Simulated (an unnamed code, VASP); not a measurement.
# One calculation of Ti12SO23 (a cell with a defect) (Rutile), two programs

```xyz
36
Lattice="4.5922 4.5922 0.0000 -4.5922 4.5922 0.0000 0.0000 0.0000 8.8722" Properties=species:S:1:pos:R:3 pbc="T T T"
Ti   -0.1883   -0.1883    0.0000
Ti    0.0358    0.0358    2.9626
Ti    0.0358    0.0358    5.9096
Ti    0.0129    4.6051    0.0000
Ti    0.0111    4.6033    2.9604
Ti    0.0111    4.6033    5.9118
Ti    2.4336    2.4336    1.6268
Ti    2.2414    2.2414    4.4361
Ti    2.4336    2.4336    7.2454
Ti   -2.3069    2.2853    1.4876
Ti   -2.2710    2.3212    4.4361
Ti   -2.3069    2.2853    7.3846
S     1.3258    1.3258    0.0000
O     1.4060    1.4060    2.9167
O     1.4060    1.4060    5.9555
O     1.4049    5.9971    0.0000
O     1.4103    6.0025    3.0140
O     1.4103    6.0025    5.8582
O     0.9583    3.7620    1.4971
O     0.8698    3.6609    4.4361
O     0.9583    3.7620    7.3751
O    -3.7973    3.5858    1.5120
O    -3.6364    3.7471    4.4361
O    -3.7973    3.5858    7.3602
O     3.1046    3.1046    0.0000
O     3.2217    3.2217    3.1156
O     3.2217    3.2217    5.7566
O    -1.3863    3.2059    0.0000
O    -1.3864    3.2058    2.9044
O    -1.3864    3.2058    5.9678
O    -0.8302    5.5505    1.4971
O    -0.9313    5.4620    4.4361
O    -0.8302    5.5505    7.3751
O    -1.0064    0.7949    1.5120
O    -0.8451    0.9558    4.4361
O    -1.0064    0.7949    7.3602
```

Alike in both runs: functional PBE; k mesh 3 × 3 × 2; occupations fermi-dirac, width 0.01 eV; no spin polarisation.

The unnamed code relaxed the structure, and its values are those at the end. VASP's run is a single point on that final structure, the one shown.

```csv
,VASP,unnamed code
version,VASP 6.6.1,unnamed code
potentials or method,"VASP PAW PBE potentials, release 64 (Ti_sv, S, O)","plane-wave PAW, scalar-relativistic"
plane-wave cutoff (eV),520,420
valence electrons in the cell,288,288
```

```tsv
	VASP	unnamed code	unnamed code less VASP
gap on the k mesh at the Fermi level (eV)	1.34	1.35	+0.010
pressure (GPa)	12.8	12.2	-0.63
rms of the force components (eV/Å)	0.020	0.005	-0.0154
```

The unnamed code warned: «stress_scf_threshold_loose».

PBE gaps usually lie below the measured ones, often by a third to a half.

Run times:

|  | unnamed code | VASP |
| --- | --- | --- |
| wall time | 6.9 min | not given |
| run on | 1 thread | 1 core |
| processor | Arm Neoverse V1 | AMD EPYC 9R45 (Zen 5) |
| launch command | `dft run input.yaml --threads 1 --pin off --max-ram 3072MiB --backend cpu --events-out ev --progress --plain --runs-dir out` | `mpirun -np 1 vasp_std > vasp.out` |

Each time is that of a single run on a shared host, so it is rough. The unnamed code's time covers its whole relaxation, of 6 steps. The unnamed code was a development build. These times show the scale of the cost.
